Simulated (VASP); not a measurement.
# ScCu (P4/mmm) in VASP: single point with r2SCAN

Aim: the single point of ScCu with r2SCAN.

All numbers are computed with VASP 6.6.1; they aren't measurements. Logs are shortened: lines on timing, memory, paths and dates and some standing lists are left out, and cuts for length are marked.

## 1. The cell of the first run

The structure is tetragonal, space group P4/mmm (No. 123). The conventional cell has a = 3.256 Å, b = 3.256 Å, c = 3.321 Å, α = 90.00°, β = 90.00°, γ = 90.00°. Within 3.7 Å of Sc (site symmetry 4/mmm) lie 8 Cu at 2.84 Å and 6 Sc at 3.26 to 3.32 Å. Within 3.7 Å of Cu (site symmetry 4/mmm) lie 8 Sc at 2.84 Å and 6 Cu at 3.26 to 3.32 Å.

## 2. Single point, r2SCAN (strain +0.0200 x Voigt [1, 0, 0, 0, 0, 0])

POSCAR reads:

```
ScCu
1.0
    3.3211200000      0.0000000000      0.0000000000
    0.0000000000      3.2560000000      0.0000000000
    0.0000000000      0.0000000000      3.2560000000
Sc Cu
1 1
Direct
    0.5000000000      0.5000000000      0.5000000000
    0.0000000000      0.0000000000      0.0000000000
```

INCAR.step1 reads:

```
SYSTEM = ScCu
PREC     = Accurate       ! precision mode
ENCUT    = 520            ! plane-wave cutoff, eV
ISMEAR   = 0              ! smearing method
SIGMA    = 0.15           ! smearing width, eV
LREAL    = .False.        ! projectors in reciprocal space
LASPH    = .True.         ! aspherical terms in the spheres
NELM     = 80             ! most SCF steps
NBANDS   = 18             ! bands
GGA      = PE             ! functional
ALGO     = Normal         ! electronic algorithm
EDIFF    = 1E-4           ! SCF threshold, eV
LWAVE    = .True.         ! write WAVECAR
LCHARG   = .False.        ! write CHGCAR
```

INCAR.step2 reads:

```
SYSTEM = ScCu
PREC     = Accurate       ! precision mode
ENCUT    = 520            ! plane-wave cutoff, eV
EDIFF    = 1E-7           ! SCF threshold, eV
ISMEAR   = 0              ! smearing method
SIGMA    = 0.15           ! smearing width, eV
LREAL    = .False.        ! projectors in reciprocal space
LASPH    = .True.         ! aspherical terms in the spheres
NELM     = 80             ! most SCF steps
ALGO     = Normal         ! electronic algorithm
ISIF     = 2              ! what is computed and relaxed
LWAVE    = .False.        ! write WAVECAR
LCHARG   = .False.        ! write CHGCAR
METAGGA  = R2SCAN         ! meta-GGA
LMIXTAU  = .True.       
NBANDS   = 18             ! bands
ISTART   = 1
```

KPOINTS reads:

```
regular mesh
0
Gamma
  14 14 14
  0 0 0
```

Potentials or basis: VASP PAW PBE potentials, release 64 (Sc_sv, Cu).

Launch:

```
> cat potpaw_PBE.64/Sc_sv/POTCAR potpaw_PBE.64/Cu/POTCAR > POTCAR
> cp INCAR.step1 INCAR
> mpirun -np 1 vasp_std > vasp.out
> cp INCAR.step2 INCAR
> mpirun -np 1 vasp_std > vasp.out
```

OUTCAR:

```text
SYSTEM = ScCu
   PREC = Accurate
   ENCUT = 520
   EDIFF = 1E-7
   ISMEAR = 0
   LREAL = .False.
   LASPH = .True.
   NELM = 80
   ISIF = 2
   METAGGA = R2SCAN
   ISTART = 1

 ion  position               nearest neighbor table
   1  0.500  0.500  0.500-   2 2.84   2 2.84   2 2.84   2 2.84   2 2.84   2 2.84   2 2.84   2 2.84

   2  0.000  0.000  0.000-   1 2.84   1 2.84   1 2.84   1 2.84   1 2.84   1 2.84   1 2.84   1 2.84

  LATTYP: Found a simple tetragonal cell.
 ALAT       =     3.2560000000
 C/A-ratio  =     1.0200000000

  Lattice vectors:

 A1 = (   0.0000000000,   3.2560000000,   0.0000000000)
 A2 = (   0.0000000000,   0.0000000000,   3.2560000000)
 A3 = (   3.3211200000,   0.0000000000,   0.0000000000)

Analysis of symmetry for initial positions (statically):
=====================================================================
 Subroutine PRICEL returns:
 Original cell was already a primitive cell.

 Routine SETGRP: Setting up the symmetry group for a
 simple tetragonal supercell.

 Subroutine GETGRP returns: Found 16 space group operations
 (whereof 16 operations were pure point group operations)
 out of a pool of 16 trial point group operations.

The static configuration has the point symmetry D_4h.

Analysis of symmetry for dynamics (positions and initial velocities):
=====================================================================
 Subroutine PRICEL returns:
 Original cell was already a primitive cell.

 Routine SETGRP: Setting up the symmetry group for a
 simple tetragonal supercell.

 Subroutine GETGRP returns: Found 16 space group operations
 (whereof 16 operations were pure point group operations)
 out of a pool of 16 trial point group operations.

The dynamic configuration has the point symmetry D_4h.

 Subroutine INISYM returns: Found 16 space group operations
 (whereof 16 operations are pure point group operations),
 and found     1 'primitive' translations

----------------------------------------------------------------------------------------

                                     Primitive cell

  volume of cell :      35.2090

  direct lattice vectors                    reciprocal lattice vectors
     3.321120000  0.000000000  0.000000000     0.301103242  0.000000000  0.000000000
     0.000000000  3.256000000  0.000000000     0.000000000  0.307125307  0.000000000
     0.000000000  0.000000000  3.256000000     0.000000000  0.000000000  0.307125307

  length of vectors
     3.321120000  3.256000000  3.256000000     0.301103242  0.307125307  0.307125307

  position of ions in fractional coordinates (direct lattice)
     0.500000000  0.500000000  0.500000000
     0.000000000  0.000000000  0.000000000

  ion indices of the primitive-cell ions
   primitive index   ion index
                 1           1
                 2           2

----------------------------------------------------------------------------------------

 KPOINTS: regular mesh

Automatic generation of k-mesh.
 Grid dimensions read from file:
 generate k-points for:   14   14   14

 Generating k-lattice:

  Cartesian coordinates                     Fractional coordinates (reciprocal lattice)
     0.021507374  0.000000000  0.000000000     0.071428571  0.000000000  0.000000000
     0.000000000  0.021937522  0.000000000     0.000000000  0.071428571  0.000000000
     0.000000000  0.000000000  0.021937522     0.000000000  0.000000000  0.071428571

  Length of vectors
     0.021507374  0.021937522  0.021937522

  Shift w.r.t. Gamma in fractional coordinates (k-lattice)
     0.000000000  0.000000000  0.000000000

 Subroutine IBZKPT returns following result:
 ===========================================

 Found    288 irreducible k-points:

 Following reciprocal coordinates:
            Coordinates               Weight
  0.000000  0.000000  0.000000      1.000000
  0.071429  0.000000  0.000000      2.000000
  0.142857  0.000000  0.000000      2.000000
  0.214286  0.000000  0.000000      2.000000
  0.285714  0.000000  0.000000      2.000000
  0.357143  0.000000  0.000000      2.000000
[... 16 lines left out ...]
  0.428571  0.142857  0.000000      8.000000
  0.500000  0.142857  0.000000      4.000000
 [... further k-points ...]
   k-points           NKPTS =    288   k-points in BZ     NKDIM =    288   number of bands    NBANDS=     18
   number of dos      NEDOS =    301   number of ions     NIONS =      2
   total plane-waves  NPLWV =  16128
   dimension x,y,z NGX =    28 NGY =   24 NGZ =   24
   dimension x,y,z NGXF=    56 NGYF=   48 NGZF=   48
   ions per type =               1   1
   NGX,Y,Z   is equivalent  to a cutoff of  14.02, 12.25, 12.25 a.u.
   NGXF,Y,Z  is equivalent  to a cutoff of  28.03, 24.51, 24.51 a.u.
 SYSTEM =  ScCu
   PREC   = accura    normal or accurate (medium, high low for compatibility)
   ISTART =      1    job   : 0-new  1-cont  2-samecut
   ICHARG =      0    charge: 1-file 2-atom 10-const
   ISPIN  =      1    spin polarized calculation?
   LNONCOLLINEAR =      F non collinear calculations
   LSORBIT =      F    spin-orbit coupling
   LASPH  =      T    aspherical Exc in radial PAW
   ENCUT  =  520.0 eV  38.22 Ry    6.18 a.u.   6.18  6.05  6.05*2*pi/ulx,y,z
   NELM   =     80;   NELMIN=  2; NELMDL=  0     # of ELM steps
   EDIFF  = 0.1E-06   stopping-criterion for ELM
   LREAL  =      F    real-space projection
   EDIFFG = 0.1E-05   stopping-criterion for IOM
   NSW    =      0    number of steps for IOM
   IBRION =     -1    ionic relax: 0-MD 1-quasi-New 2-CG
   NFREE  =      0    steps in history (QN), initial steepest desc. (CG)
   ISIF   =      2    stress and relaxation
   ISYM   =      2    0-nonsym 1-usesym 2-fastsym
   POTIM  = 0.5000    time-step for ionic-motion
   TEBEG  =    0.0;   TEEND  =   0.0 temperature during run
   PSTRESS=    0.0 pullay stress
   NELECT =      22.0000    total number of electrons
   NUPDOWN=      -1.0000    fix difference up-down
   EMIN   =  10.00;   EMAX   =-10.00  energy-range for DOS
   EFERMI =   0.00;   METHOD = LEGACY
   ISMEAR =     0;   SIGMA  =   0.15  broadening in eV -4-tet -1-fermi 0-gaus
   EFERMI_NEDOS =   21; number of points for ismear=-14 and -15
   IALGO  =     38    algorithm
   IMIX   =      4    mixing-type and parameters
     AMIX     =   0.40;   BMIX     =  1.00
     AMIX_MAG =   1.60;   BMIX_MAG =  1.00
  volume/ion in A,a.u.               =      17.60       118.80
  Fermi-wavevector in a.u.,A,eV,Ry     =   1.399581  2.644824 26.651447  1.958826
  Thomas-Fermi vector in A             =   2.522626
   LORBIT       =      0    0 simple, 1 ext, 2 COOP (PROOUT), +10 PAW based schemes
   METAGGA = R2SCAN    functional components
   LHFCALC =     F    Hartree Fock is set to
   AEXX    =    0.0000 exact exchange contribution
   IVDW    =     0    specifies the selected vdW correction
   LEPSILON=     F    determine dielectric tensor
   LRPA    =     F    only Hartree local field effects (RPA)
 non-spin polarized calculation
 Gauss-broadening in eV      SIGMA  =   0.15
  energy-cutoff  :      520.00
  volume of cell :       35.21
 maximum number of plane-waves:       976
 NGX is ok and might be reduce to    28
   NGX = 13   NGY = 13   NGZ = 13

 number of electron      21.9999988 magnetization

 Free energy of the ion-electron system (eV)
  ---------------------------------------------------
  ext. energy  EPLUGINS =         0.00000000
  ---------------------------------------------------
  free energy    TOTEN  =       -22.73769525 eV

  energy without entropy =      -22.72301518  energy(sigma->0) =      -22.73035522

 E-fermi :   5.3107     XC(G=0): -11.8821

 val. band max:        5.3073120505   @ k =   0.0714   0.2857   0.1429
 cond. band min:       5.3225232493   @ k =   0.3571   0.3571   0.1429
 fundamental gap:      0.0152111988
 Fermi energy:         5.3106943334

 k-point     1 :       0.0000    0.0000    0.0000
  band No.  band energies     occupation
      1     -46.5899      2.00000
      2     -24.1417      2.00000
      3     -24.1317      2.00000
      4     -24.1317      2.00000
      5      -2.0898      2.00000
      6       1.3976      2.00000
[... 10 lines left out ...]
     17      12.4963      0.00000
     18      12.4963      0.00000

 k-point     2 :       0.0714    0.0000    0.0000
  band No.  band energies     occupation
      1     -46.5891      2.00000
      2     -24.1516      2.00000
      3     -24.1309      2.00000
      4     -24.1309      2.00000
      5      -2.0064      2.00000
      6       1.4182      2.00000
[... 10 lines left out ...]
     17      12.7113      0.00000
     18      12.7113      0.00000

 k-point     3 :       0.1429    0.0000    0.0000
  band No.  band energies     occupation
      1     -46.5867      2.00000
      2     -24.1791      2.00000
      3     -24.1287      2.00000
      4     -24.1287      2.00000
      5      -1.7596      2.00000
      6       1.4755      2.00000
[... 10 lines left out ...]
     17      13.2814      0.00000
     18      13.2814      0.00000

 k-point     4 :       0.2143    0.0000    0.0000
  band No.  band energies     occupation
      1     -46.5833      2.00000
      2     -24.2186      2.00000
      3     -24.1255      2.00000
      4     -24.1255      2.00000
      5      -1.3599      2.00000
      6       1.5554      2.00000
[... 375 lines left out ...]
      4     -24.1147      2.00000
      5       0.0388      2.00000
      6       1.6988      2.00000
[... 10 lines left out ...]
     17      13.9815      0.00000
     18      16.3645      0.00000

 k-point    23 :       0.4286    0.1429    0.0000
  band No.  band energies     occupation
      1     -46.5698      2.00000
      2     -24.3214      2.00000
      3     -24.1582      2.00000
      4     -24.1124      2.00000
      5       0.5901      2.00000
      6       1.7051      2.00000
[... 10 lines left out ...]
     17      14.6392      0.00000
     18      16.9967      0.00000

 k-point    24 :       0.5000    0.1429    0.0000
  band No.  band energies     occupation
      1     -46.5690      2.00000
      2     -24.3308      2.00000
      3     -24.1573      2.00000
      4     -24.1116      2.00000
      5       0.8531      2.00000
      6       1.6807      2.00000
[... 10 lines left out ...]
     17      14.9682      0.00000
     18      16.7514      0.00000

 [... further k-points ...]

------------------------ aborting loop because EDIFF is reached ----------------------------------------

  FORCE on cell =-STRESS in cart. coord.  units (eV):
  Direction    XX          YY          ZZ          XY          YZ          ZX
  --------------------------------------------------------------------------------------
  -------------------------------------------------------------------------------------
  Total       -0.8044329     -0.5584651     -0.5584651     -0.0000000      0.0000000      0.0000000
  in kB      -36.6055599    -25.4128412    -25.4128412     -0.0000000      0.0000000      0.0000000
  external PRESSURE =     -29.1437474 kB  Pullay stress =       0.0000000 kB

 VOLUME and BASIS-vectors are now :
 -----------------------------------------------------------------------------
  energy-cutoff  :      520.00
  volume of cell :       35.21
      direct lattice vectors                 reciprocal lattice vectors
     3.321120000  0.000000000  0.000000000     0.301103242  0.000000000  0.000000000
     0.000000000  3.256000000  0.000000000     0.000000000  0.307125307  0.000000000
     0.000000000  0.000000000  3.256000000     0.000000000  0.000000000  0.307125307

 POSITION                                       TOTAL-FORCE (eV/Angst)
 -----------------------------------------------------------------------------------
      1.66056      1.62800      1.62800         0.000000      0.000000      0.000000
      0.00000      0.00000      0.00000         0.000000      0.000000      0.000000
 -----------------------------------------------------------------------------------
    total drift:                               -0.000000      0.000000      0.000000

  FREE ENERGIE OF THE ION-ELECTRON SYSTEM (eV)
  ---------------------------------------------------
  free  energy   TOTEN  =       -22.7376952516 eV

  energy  without entropy=      -22.7230151835  energy(sigma->0) =      -22.73035522
```

Run time: 7.9 min. Hardware: 1 thread of Intel Xeon Platinum 8259CL at 2.50GHz (Skylake/Cascade Lake), shared host; peak memory 0.3 GiB.

Results:

```yaml
Free_energy: -22.7377 eV
Pressure: -2.9 GPa
Band_gap_on_the_k_mesh: zero (bands 11 and 12 overlap by 2.11 eV)
```

Levels at points of the mesh, in eV from the Fermi level:
| k point | band 7 | band 8 | band 9 | band 10 | band 11 | band 12 | band 13 | band 14 | band 15 | band 16 |
| --- | --- | --- | --- | --- | --- | --- | --- | --- | --- | --- |
| (0.00, 0.00, 0.00) | -3.90 | -3.06 | -3.06 | -3.03 | 0.66 | 0.71 | 3.31 | 3.31 | 3.36 | 6.61 |
| (0.50, 0.00, 0.00) | -3.45 | -3.15 | -3.15 | -2.94 | -2.26 | 0.47 | 1.62 | 1.62 | 3.28 | 4.29 |
| (0.00, 0.50, 0.00) | -3.35 | -3.19 | -3.16 | -2.96 | -2.14 | 0.54 | 1.40 | 1.59 | 3.23 | 4.50 |
| (0.50, 0.50, 0.00) | -3.35 | -3.35 | -2.73 | -1.86 | -0.04 | 0.00 | 1.01 | 2.64 | 2.71 | 4.00 |
| (0.00, 0.50, 0.50) | -3.40 | -3.40 | -2.70 | -1.77 | 0.10 | 0.10 | 1.16 | 2.60 | 2.60 | 4.07 |
| (0.50, 0.50, 0.50) | -3.53 | -2.72 | -2.69 | -1.52 | -1.45 | -1.45 | 3.31 | 4.05 | 4.13 | 6.44 |

Caveat: the cell differs from its parent crystal (strain +0.0200 x Voigt [1, 0, 0, 0, 0, 0]); the PAW data sets were made with another functional, which shifts forces and pressure a little.
